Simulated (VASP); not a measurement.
# NbMo17HS36 (a cell with a defect) in VASP: single point with PBE

Aim: the single point of NbMo17HS36 (a cell with a defect) with PBE.

Program: VASP 6.6.1. These are calculated values, not measurements. Logs are shortened: lines on timing, memory, paths and dates and some standing lists are left out, and cuts for length are marked.

## Step 1: The cell of the first run

The cell holds a defect, 55 atoms: a = 9.367 Å, b = 9.367 Å, c = 12.083 Å, α = 90.00°, β = 90.00°, γ = 120.00°.

## Step 2: Single point, PBE

INCAR reads:

```
SYSTEM = NbMo17HS36
ALGO     = Normal         ! electronic algorithm
EDIFF    = 1E-6           ! SCF threshold, eV
ENCUT    = 400            ! plane-wave cutoff, eV
GGA      = PE             ! functional
GGA_COMPAT= .FALSE.      
ISIF     = 2              ! what is computed and relaxed
ISMEAR   = -1             ! smearing method
LASPH    = .TRUE.         ! aspherical terms in the spheres
LCHARG   = .TRUE.         ! write CHGCAR
LELF     = .TRUE.         ! ELF
LREAL    = Auto         
LVHAR    = .TRUE.       
LWAVE    = .FALSE.        ! write WAVECAR
NBANDS   = 267            ! bands
NELM     = 120            ! most SCF steps
PREC     = Accurate       ! precision mode
SIGMA    = 0.01           ! smearing width, eV
```

KPOINTS reads:

```
k-points
0
G
  1 1 1
  0 0 0
```

POSCAR reads:

```
NbMo17HS36
1.0
    9.3669867963      0.0000000847      0.0000000000
   -4.6834934715      8.1120484801      0.0000000000
    0.0000000000      0.0000000000     12.0827026882
Mo S Nb H
17 36 1 1
Direct
    0.2204932338      0.1113796485      0.2499638626
    0.1073722807      0.2147606341      0.7517385820
    0.2202507771      0.4451625514      0.2493198321
    0.1070547032      0.5539752343      0.7509098423
    0.2202749241      0.7785920738      0.2497855494
    0.1108985390      0.8865167566      0.7508328184
    0.5532815891      0.1114222453      0.2499821677
    0.4444270622      0.2186461408      0.7511883379
    0.5533561931      0.4445923414      0.2497711446
    0.5533893639      0.7784085315      0.2497905112
    0.4444402676      0.8871479889      0.7509956992
    0.8861239484      0.1113764729      0.2498287469
    0.7779241182      0.2200022701      0.7513834685
    0.8862374620      0.4444980940      0.2496983948
    0.7783275225      0.5522516782      0.7508349563
    0.8868313490      0.7782397159      0.2499483183
    0.7778386907      0.8874997273      0.7510092633
    0.2220798826      0.1084367098      0.6205322166
    0.1086952542      0.2214791564      0.3799905084
    0.2217830193      0.1081998401      0.8820562089
    0.1093330864      0.2220400183      0.1192122463
    0.2171434228      0.4392135514      0.6266395355
    0.1086983309      0.5560480450      0.3799030292
    0.2180713991      0.4407036177      0.8814071727
    0.1092549236      0.5557828256      0.1189459112
    0.2221116299      0.7771353256      0.6203209037
    0.1093370442      0.8888018061      0.3807352250
    0.2214119045      0.7759603311      0.8815525264
    0.1093923590      0.8890866915      0.1190454771
    0.5554358180      0.1091993529      0.6202281500
    0.4428066355      0.2221612377      0.3807415468
    0.5550059013      0.1087644508      0.8819085970
    0.4426402300      0.2220332443      0.1190652079
    0.5580876147      0.4395629224      0.6184426738
    0.4434830347      0.5560256075      0.3802577383
    0.5576576826      0.4400814209      0.8839177505
    0.4428575732      0.5557111509      0.1188574641
    0.5581069960      0.7815286739      0.6180694375
    0.4426125634      0.8889063121      0.3807175465
    0.5574909037      0.7801134816      0.8839152047
    0.4426982623      0.8890957616      0.1190126650
    0.8867069379      0.1081141341      0.6202267439
    0.7755732525      0.2220503313      0.3807117828
    0.8871647709      0.1080597211      0.8824388840
    0.7756830956      0.2220485582      0.1189183809
    0.8864780018      0.4415475265      0.6196066658
    0.7757900243      0.5553756239      0.3805858669
    0.8876809138      0.4422960931      0.8826523465
    0.7760039515      0.5557547375      0.1190800754
    0.8878058770      0.7756367648      0.6204112478
    0.7758250778      0.8887163102      0.3806184286
    0.8877101125      0.7754690081      0.8812932038
    0.7760970568      0.8888941839      0.1191457596
    0.4497267480      0.5554965555      0.7511513139
    0.1836152670      0.4122546622      0.5152029617
```

Potentials or basis: VASP PAW PBE potentials, release 64 (Mo_sv, S, Nb_sv, H).

Started as:

```
> cat potpaw_PBE.64/Mo_sv/POTCAR potpaw_PBE.64/S/POTCAR potpaw_PBE.64/Nb_sv/POTCAR potpaw_PBE.64/H/POTCAR > POTCAR
> mpirun -np 1 vasp_gam > vasp.out
```

OUTCAR:

```text
SYSTEM = NbMo17HS36
   EDIFF = 1E-6
   ENCUT = 400
   GGA = PE
   ISIF = 2
   ISMEAR = -1
   LASPH = .TRUE.
   LREAL = Auto
   NELM = 120
   PREC = Accurate

 ion  position               nearest neighbor table
   1  0.220  0.111  0.250-  19 2.39  21 2.39  33 2.40  31 2.40  29 2.40  27 2.40   5 3.12   7 3.12
                             9 3.12  16 3.12   3 3.13  12 3.13
   2  0.107  0.215  0.752-  22 2.37  44 2.38  20 2.39  18 2.39  42 2.39  24 2.41  17 3.08   6 3.09
                            13 3.11   8 3.14   4 3.18  54 3.20
   3  0.220  0.445  0.249-  25 2.39  23 2.40  37 2.40  21 2.40  35 2.40  19 2.41  10 3.12   9 3.12
                             5 3.12  14 3.13   1 3.13  12 3.13
   4  0.107  0.554  0.751-  22 2.36  48 2.39  46 2.39  28 2.39  26 2.40  24 2.41  15 3.07   6 3.10
                            13 3.11  11 3.14   2 3.18  54 3.20
   5  0.220  0.779  0.250-  29 2.39  27 2.39  23 2.39  41 2.40  39 2.40  25 2.40   1 3.12   7 3.12
                            10 3.12  16 3.12   3 3.12  14 3.13
   6  0.111  0.887  0.751-  26 2.39  28 2.39  18 2.39  20 2.40  50 2.40  52 2.40   2 3.09   4 3.10
                             8 3.12  11 3.12  15 3.12  17 3.12
   7  0.553  0.111  0.250-  31 2.39  33 2.39  43 2.40  39 2.40  41 2.40  45 2.40   1 3.12  12 3.12
                             5 3.12  14 3.12  10 3.12   9 3.12
   8  0.444  0.219  0.751-  32 2.39  30 2.39  18 2.40  20 2.40  34 2.41  36 2.41  11 3.11  13 3.12
                             6 3.12  15 3.13  54 3.13   2 3.14
   9  0.553  0.445  0.250-  35 2.39  37 2.39  33 2.40  47 2.40  49 2.40  31 2.40  14 3.12   1 3.12
[... 6 lines left out ...]
                            14 3.12  16 3.12   3 3.13   1 3.13
  13  0.778  0.220  0.751-  42 2.39  44 2.39  32 2.40  46 2.40  48 2.40  30 2.40   4 3.11  15 3.11
                             2 3.11  17 3.11   8 3.12  11 3.12
  14  0.886  0.444  0.250-  49 2.39  47 2.39  23 2.39  45 2.40  43 2.40  25 2.40   9 3.12   7 3.12
                            12 3.12  16 3.12   3 3.13   5 3.13
  15  0.778  0.552  0.751-  46 2.38  48 2.39  34 2.40  52 2.40  50 2.40  36 2.41   4 3.07  54 3.09
                            13 3.11   6 3.12   8 3.13  17 3.14
  16  0.887  0.778  0.250-  51 2.39  53 2.39  27 2.40  49 2.40  47 2.40  29 2.40   5 3.12   1 3.12
                            14 3.12  12 3.12  10 3.12   9 3.12
  17  0.778  0.887  0.751-  42 2.39  52 2.39  44 2.39  50 2.39  38 2.40  40 2.40   2 3.08  54 3.09
                            13 3.11  11 3.12   6 3.12  15 3.14
  18  0.222  0.108  0.621-   6 2.39   2 2.39   8 2.40
  19  0.109  0.221  0.380-   1 2.39  12 2.39   3 2.41
  20  0.222  0.108  0.882-   2 2.39   6 2.40   8 2.40
  21  0.109  0.222  0.119-   1 2.39   3 2.40  12 2.40
  22  0.217  0.439  0.627-  55 1.38   4 2.36   2 2.37  54 2.41
  23  0.109  0.556  0.380-   5 2.39  14 2.39   3 2.40
  24  0.218  0.441  0.881-   4 2.41   2 2.41  54 2.45
  25  0.109  0.556  0.119-   3 2.39   5 2.40  14 2.40
  26  0.222  0.777  0.620-   6 2.39  11 2.40   4 2.40
  27  0.109  0.889  0.381-   5 2.39  16 2.40   1 2.40
  28  0.221  0.776  0.882-   6 2.39   4 2.39  11 2.40
[... 23 lines left out ...]
  52  0.888  0.775  0.881-  17 2.39   6 2.40  15 2.40
  53  0.776  0.889  0.119-  16 2.39  12 2.40  10 2.40
  54  0.450  0.555  0.751-  22 2.41  36 2.42  34 2.43  40 2.43  38 2.44  24 2.45  17 3.09  15 3.09
                             8 3.13  11 3.13   2 3.20   4 3.20
  55  0.184  0.412  0.515-  22 1.38

  LATTYP: Found a hexagonal cell.
 ALAT       =     9.3669867963
 C/A-ratio  =     1.2899241721

  Lattice vectors:

 A1 = (   9.3669867963,   0.0000000847,   0.0000000000)
 A2 = (  -4.6834934715,   8.1120484801,   0.0000000000)
 A3 = (   0.0000000000,   0.0000000000,  12.0827026882)

Analysis of symmetry for initial positions (statically):
=====================================================================
 Subroutine PRICEL returns:
 Original cell was already a primitive cell.

 Routine SETGRP: Setting up the symmetry group for a
 hexagonal supercell.

 Subroutine GETGRP returns: Found  1 space group operations
 (whereof  1 operations were pure point group operations)
 out of a pool of 24 trial point group operations.

The static configuration has the point symmetry C_1 .

Analysis of symmetry for dynamics (positions and initial velocities):
=====================================================================
 Subroutine PRICEL returns:
 Original cell was already a primitive cell.

 Routine SETGRP: Setting up the symmetry group for a
 hexagonal supercell.

 Subroutine GETGRP returns: Found  1 space group operations
 (whereof  1 operations were pure point group operations)
[... 152 lines left out ...]
  Length of vectors
     0.123273424  0.123273424  0.082762940

  Shift w.r.t. Gamma in fractional coordinates (k-lattice)
     0.000000000  0.000000000  0.000000000

 Subroutine IBZKPT returns following result:
 ===========================================

 Found      1 irreducible k-points:

 Following reciprocal coordinates:
            Coordinates               Weight
  0.000000  0.000000  0.000000      1.000000
   k-points           NKPTS =      1   k-points in BZ     NKDIM =      1   number of bands    NBANDS=    267
   number of dos      NEDOS =    301   number of ions     NIONS =     55
   total plane-waves  NPLWV = 327680
   dimension x,y,z NGX =    64 NGY =   64 NGZ =   80
   dimension x,y,z NGXF=   128 NGYF=  128 NGZF=  160
   ions per type =              17  36   1   1
   NGX,Y,Z   is equivalent  to a cutoff of  11.36, 11.36, 11.01 a.u.
   NGXF,Y,Z  is equivalent  to a cutoff of  22.72, 22.72, 22.01 a.u.
 SYSTEM =  NbMo17HS36
   PREC   = accura    normal or accurate (medium, high low for compatibility)
   ISTART =      0    job   : 0-new  1-cont  2-samecut
   ICHARG =      2    charge: 1-file 2-atom 10-const
   ISPIN  =      1    spin polarized calculation?
   LNONCOLLINEAR =      F non collinear calculations
   LSORBIT =      F    spin-orbit coupling
   LASPH  =      T    aspherical Exc in radial PAW
   ENCUT  =  400.0 eV  29.40 Ry    5.42 a.u.  15.28 15.28 19.70*2*pi/ulx,y,z
   NELM   =    120;   NELMIN=  2; NELMDL= -5     # of ELM steps
   EDIFF  = 0.1E-05   stopping-criterion for ELM
   LREAL  =      T    real-space projection
   EDIFFG = 0.1E-04   stopping-criterion for IOM
   NSW    =      0    number of steps for IOM
   IBRION =     -1    ionic relax: 0-MD 1-quasi-New 2-CG
   NFREE  =      0    steps in history (QN), initial steepest desc. (CG)
   ISIF   =      2    stress and relaxation
   ISYM   =      2    0-nonsym 1-usesym 2-fastsym
   POTIM  = 0.5000    time-step for ionic-motion
   TEBEG  =    0.0;   TEEND  =   0.0 temperature during run
   PSTRESS=    0.0 pullay stress
   NELECT =     468.0000    total number of electrons
   NUPDOWN=      -1.0000    fix difference up-down
   EMIN   =  10.00;   EMAX   =-10.00  energy-range for DOS
   EFERMI =   0.00;   METHOD = LEGACY
   ISMEAR =    -1;   SIGMA  =   0.01  broadening in eV -4-tet -1-fermi 0-gaus
   EFERMI_NEDOS =   21; number of points for ismear=-14 and -15
   IALGO  =     38    algorithm
   IMIX   =      4    mixing-type and parameters
     AMIX     =   0.40;   BMIX     =  1.00
     AMIX_MAG =   1.60;   BMIX_MAG =  1.00
  volume/ion in A,a.u.               =      16.69       112.65
  Fermi-wavevector in a.u.,A,eV,Ry     =   1.307752  2.471292 23.268878  1.710214
  Thomas-Fermi vector in A             =   2.438465
   LORBIT       =      0    0 simple, 1 ext, 2 COOP (PROOUT), +10 PAW based schemes
   GGA     = PE    functional components
   LHFCALC =     F    Hartree Fock is set to
   AEXX    =    0.0000 exact exchange contribution
   IVDW    =     0    specifies the selected vdW correction
   LEPSILON=     F    determine dielectric tensor
   LRPA    =     F    only Hartree local field effects (RPA)
 non-spin polarized calculation
  energy-cutoff  :      400.00
  volume of cell :      918.11
 maximum number of plane-waves:      8324
 NGX is ok and might be reduce to    64
   NGX = 31   NGY = 31   NGZ = 39

 number of electron     468.0000078 magnetization

 Free energy of the ion-electron system (eV)
  ---------------------------------------------------
  ext. energy  EPLUGINS =         0.00000000
  ---------------------------------------------------
  free energy    TOTEN  =      -392.96085393 eV

  energy without entropy =     -392.96085393  energy(sigma->0) =     -392.96085393

 E-fermi :   8.4298     XC(G=0): -11.1386

 val. band max:        8.1899413416   @ k =   0.0000   0.0000   0.0000
 cond. band min:       9.3303759926   @ k =   0.0000   0.0000   0.0000
 fundamental gap:      1.1404346511
 Fermi energy:         8.4298019383

 k-point     1 :       0.0000    0.0000    0.0000
  band No.  band energies     occupation
      1     -53.2442      2.00000
      2     -53.2164      2.00000
      3     -53.2100      2.00000
      4     -53.2080      2.00000
      5     -53.2045      2.00000
      6     -53.2027      2.00000
[... 238 lines left out ...]
    245       9.7887      0.00000
    246       9.7939      0.00000
 [bands above 246 left out]

------------------------ aborting loop because EDIFF is reached ----------------------------------------

  FORCE on cell =-STRESS in cart. coord.  units (eV):
  Direction    XX          YY          ZZ          XY          YZ          ZX
  --------------------------------------------------------------------------------------
  -------------------------------------------------------------------------------------
  Total       45.7094543     44.8196332     18.5471163     -0.6019294      0.0880380      0.2616612
  in kB       79.7667839     78.2139724     32.3662541     -1.0504166      0.1536336      0.4566205
  external PRESSURE =      63.4490035 kB  Pullay stress =       0.0000000 kB

 VOLUME and BASIS-vectors are now :
 -----------------------------------------------------------------------------
  energy-cutoff  :      400.00
  volume of cell :      918.11
      direct lattice vectors                 reciprocal lattice vectors
     9.366986796  0.000000085  0.000000000     0.106757917  0.061636713  0.000000000
    -4.683493472  8.112048480  0.000000000    -0.000000001  0.123273424  0.000000000
     0.000000000  0.000000000 12.082702688     0.000000000  0.000000000  0.082762940

 POSITION                                       TOTAL-FORCE (eV/Angst)
 -----------------------------------------------------------------------------------
      1.54371      0.90352      3.02024         0.108685     -0.089805      0.008122
     -0.00008      1.74215      9.08303        -0.111953      0.059701     -0.075809
     -0.02183      3.61118      3.01246         0.130919     -0.073443     -0.003735
     -1.59176      4.49387      9.07302        -0.155158      0.101620     -0.079251
     -1.58322      6.31598      3.01808         0.105255     -0.063727      0.005254
     -3.11321      7.19147      9.07209        -0.071795      0.093059      0.021561
[... 47 lines left out ...]
      1.61092      4.50622      9.07594        -0.133272      0.077549     -0.071962
     -0.21087      3.34423      6.22504        -0.022423     -0.004401      0.115274
 -----------------------------------------------------------------------------------
    total drift:                               -0.001018     -0.001161     -0.001869

  FREE ENERGIE OF THE ION-ELECTRON SYSTEM (eV)
  ---------------------------------------------------
  free  energy   TOTEN  =      -392.9608539298 eV

  energy  without entropy=     -392.9608539297  energy(sigma->0) =     -392.96085393
```

It took 5.4 min on 1 thread of AMD EPYC 7R13 (Zen 3), shared host; peak memory 0.66 GiB.

What came out:

```
Free energy            : -392.9609 eV
Pressure               : 6.3 GPa
Largest force          : 0.448 eV/Å
Band gap on the k mesh : 1.14 eV
```

Forces in eV/Å, atoms in the order of the input:
```
Mo   0.109 -0.090  0.008
Mo  -0.112  0.060 -0.076
Mo   0.131 -0.073 -0.004
Mo  -0.155  0.102 -0.079
Mo   0.105 -0.064  0.005
Mo  -0.072  0.093  0.022
Mo   0.122 -0.072  0.023
Mo  -0.158  0.067 -0.010
Mo   0.124 -0.071  0.000
Mo   0.134 -0.073  0.000
Mo  -0.174  0.091 -0.011
Mo   0.133 -0.076  0.008
Mo  -0.133  0.071 -0.002
Mo   0.125 -0.066  0.003
Mo  -0.120  0.013 -0.010
Mo   0.136 -0.062  0.005
Mo  -0.152  0.140 -0.048
S    0.030 -0.084  0.405
S   -0.045  0.036 -0.415
S    0.062 -0.072 -0.411
S   -0.061  0.027  0.392
S    0.036 -0.046  0.362
S   -0.048  0.041 -0.393
S    0.060 -0.030 -0.351
S   -0.061  0.036  0.401
S    0.005 -0.058  0.407
S   -0.041  0.045 -0.382
S    0.039 -0.011 -0.401
S   -0.055  0.028  0.384
S    0.059 -0.045  0.374
S   -0.055  0.034 -0.385
S    0.084 -0.024 -0.337
S   -0.068  0.032  0.395
S    0.051  0.006  0.376
S   -0.074  0.026 -0.391
S    0.082 -0.048 -0.384
S   -0.061  0.030  0.400
S    0.095 -0.106  0.425
S   -0.060  0.037 -0.389
S    0.032 -0.013 -0.384
S   -0.063  0.021  0.396
S    0.097 -0.040  0.354
S   -0.058  0.039 -0.412
S    0.052 -0.011 -0.315
S   -0.052  0.032  0.420
S    0.073 -0.005  0.391
S   -0.051  0.033 -0.398
S    0.074 -0.043 -0.392
S   -0.055  0.034  0.399
S    0.091 -0.030  0.364
S   -0.067  0.048 -0.397
S    0.123 -0.013 -0.382
S   -0.057  0.030  0.395
Nb  -0.133  0.078 -0.072
H   -0.022 -0.004  0.115
```

Caveat: the k points lie up to 0.77 Å⁻¹ apart.
